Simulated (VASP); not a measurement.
# Settings for ZnS: spontaneous polarisation by Berry phases

ZnS, P6_3mc (no. 186), 4 atoms in the cell. LDA, Berry-phase polarisation along a path; PAW potentials Zn, S (LDA set). VASP 6.6.1.

Wanted: polarisation against the centrosymmetric parent within 0.01 C/m²; energy over the polar cell at the parent within 0.002 eV/atom.

Geometry: relaxed with this functional.

Polarisation against the centrosymmetric parent: it's counted from the planar hexagonal cell (step 0 of the path), so it is far larger than values against zinc blende.

The series start from Points on the path: 5; k mesh: 6x6x4; Plane-wave cutoff (eV): 360; SCF threshold (eV): 1e-6; Projectors in real space: False. Each series keeps the choices made before it, and each single choice may use up half of a tolerance. Times cover all steps of a run.

## Points on the path

| Points on the path | Polarisation against the centrosymmetric parent (C/m²) | Energy over the polar cell at the parent (eV/atom) | Time (s) |
|---|---|---|---|
| 3 | 0.660 | 0.2355 | 16 |
| 5 | 0.660 | 0.2355 | 32 |
| 9 (reference) | 0.660 | 0.2355 | 49 |

Chosen: 3, the loosest value from which every tighter one stays within half of the tolerance.

## k mesh

| k mesh | Polarisation against the centrosymmetric parent (C/m²) | Energy over the polar cell at the parent (eV/atom) | Time (s) |
|---|---|---|---|
| 4x4x2 | 0.659 | 0.2399 | 7.4 |
| 6x6x4 | 0.660 | 0.2355 | 16 |
| 8x8x4 | 0.660 | 0.2351 | 25 |
| 10x10x6 (reference) | 0.660 | 0.2352 | 45 |

Chosen: 6x6x4.

## Plane-wave cutoff (eV)

| Plane-wave cutoff (eV) | Polarisation against the centrosymmetric parent (C/m²) | Energy over the polar cell at the parent (eV/atom) | Time (s) |
|---|---|---|---|
| 220 | 0.660 | 0.2351 | 12 |
| 280 | 0.660 | 0.2354 | 15 |
| 320 | 0.660 | 0.2354 | 18 |
| 360 | 0.660 | 0.2355 | 16 |
| 440 (reference) | 0.660 | 0.2359 | 34 |

Chosen: 220.

## SCF threshold (eV)

| SCF threshold (eV) | Polarisation against the centrosymmetric parent (C/m²) | Energy over the polar cell at the parent (eV/atom) | Time (s) |
|---|---|---|---|
| 1e-5 | 0.660 | 0.2351 | 14 |
| 1e-6 | 0.660 | 0.2351 | 12 |
| 1e-7 (reference) | 0.660 | 0.2351 | 16 |

Chosen: 1e-5.

## Projectors in real space

| Projectors in real space | Polarisation against the centrosymmetric parent (C/m²) | Energy over the polar cell at the parent (eV/atom) | Time (s) |
|---|---|---|---|
| False | 0.660 | 0.2351 | 14 |
| Auto | 0.660 | 0.2351 | 16 |

Chosen: False; no other choice that stays within half of the tolerance saves 30 % of the time.

## All choices together

| Input | Polarisation against the centrosymmetric parent (C/m²) | Energy over the polar cell at the parent (eV/atom) | Time (s) |
|---|---|---|---|
| program defaults, k mesh 4x4x4 (naive) | no result | no result | 6.6 |
| chosen settings | 0.660 | 0.2351 | 14 |
| reference settings throughout | 0.660 | 0.2355 | 267 |

The tolerance is met.

## The input

INCAR:
```
ALGO     = Normal         # electronic algorithm
DIPOL    = 0.127 0.213 0.319
EDIFF    = 1E-5           # SCF threshold, eV
ENCUT    = 220            # plane-wave cutoff, eV
GGA      = CA             # functional
ISMEAR   = 0              # smearing method
KPAR     = 1            
LASPH    = T              # aspherical terms in the spheres
LCALCPOL = T            
LCHARG   = F              # write CHGCAR
LREAL    = F              # projectors in reciprocal space
LWAVE    = F              # write WAVECAR
NELM     = 120            # most SCF steps
PREC     = Accurate       # precision mode
SIGMA    = 0.02           # smearing width, eV
```

KPOINTS:
```
Automatic mesh
0
Gamma
  6 6 4
  0 0 0
```

POSCAR.step1:
```
SZn
 1.0000000000000000
     3.7418971915842687    0.0000000000000000    0.0000000000000000
    -1.8709485957921344    3.2405780262403492   -0.0000000000000000
     0.0000000000000000    0.0000000000000000    6.1486608827184117
 Zn  S
   2   2
Direct
  0.6666666667000030  0.3333333332999970  0.4424999999999990
  0.3333333332999970  0.6666666667000030 -0.0575000000000010
  0.6666666667000030  0.3333333332999970  0.9424999999999991
  0.3333333332999970  0.6666666667000030  0.4424999999999990
```

POSCAR.step2:
```
SZn
 1.0000000000000000
     3.7418971915842687    0.0000000000000000    0.0000000000000000
    -1.8709485957921344    3.2405780262403492   -0.0000000000000000
     0.0000000000000000    0.0000000000000000    6.1486608827184117
 Zn  S
   2   2
Direct
  0.6666666667000030  0.3333333332999970  0.4740386009294346
  0.3333333332999970  0.6666666667000030 -0.0259613990705654
  0.6666666667000030  0.3333333332999970  0.9109613990705637
  0.3333333332999970  0.6666666667000030  0.4109613990705634
```

POSCAR.step3:
```
SZn
 1.0000000000000000
     3.7418971915842687    0.0000000000000000    0.0000000000000000
    -1.8709485957921344    3.2405780262403492   -0.0000000000000000
     0.0000000000000000    0.0000000000000000    6.1486608827184117
 Zn  S
   2   2
Direct
  0.6666666667000030  0.3333333332999970  0.5055772018588701
  0.3333333332999970  0.6666666667000030  0.0055772018588701
  0.6666666667000030  0.3333333332999970  0.8794227981411280
  0.3333333332999970  0.6666666667000030  0.3794227981411278
```

Commands (each step's output is kept before the next begins):
```
cat potpaw_LDA.64/Zn/POTCAR potpaw_LDA.64/S/POTCAR > POTCAR
cp POSCAR.step1 POSCAR
mpirun -np 4 vasp_std > vasp.out
rm WAVECAR CHG
cp POSCAR.step2 POSCAR
mpirun -np 4 vasp_std > vasp.out
rm WAVECAR CHG
cp POSCAR.step3 POSCAR
mpirun -np 4 vasp_std > vasp.out
```

Limits: two points leave the branch of the polarisation undecided; differences of forces, stresses or dipoles magnify SCF noise, so a threshold of 1e-7 eV is safer than a looser one that happens to pass; the cell was relaxed beforehand at a higher cutoff and on a dense mesh; whether these settings would do for relaxing it wasn't tried.

The chosen input took VASP 6.6.1 14 s on 4 cores (Intel Xeon 6975P-C (Granite Rapids)), a shared host.

## An input that fails: wide smearing, so the filled bands are not separate

VASP's message: The calculation of the macroscopic polarization by means of the Berry-phase expressions (LCALCPOL=.TRUE.) requires your system to be insulating. This does not seem to be the case. VASP will skip this part of your ….

Changes against the starting input:
```
(all steps)
- ISMEAR = 0
- SIGMA = 0.02
+ ISMEAR = -1
+ SIGMA = 1.0
```
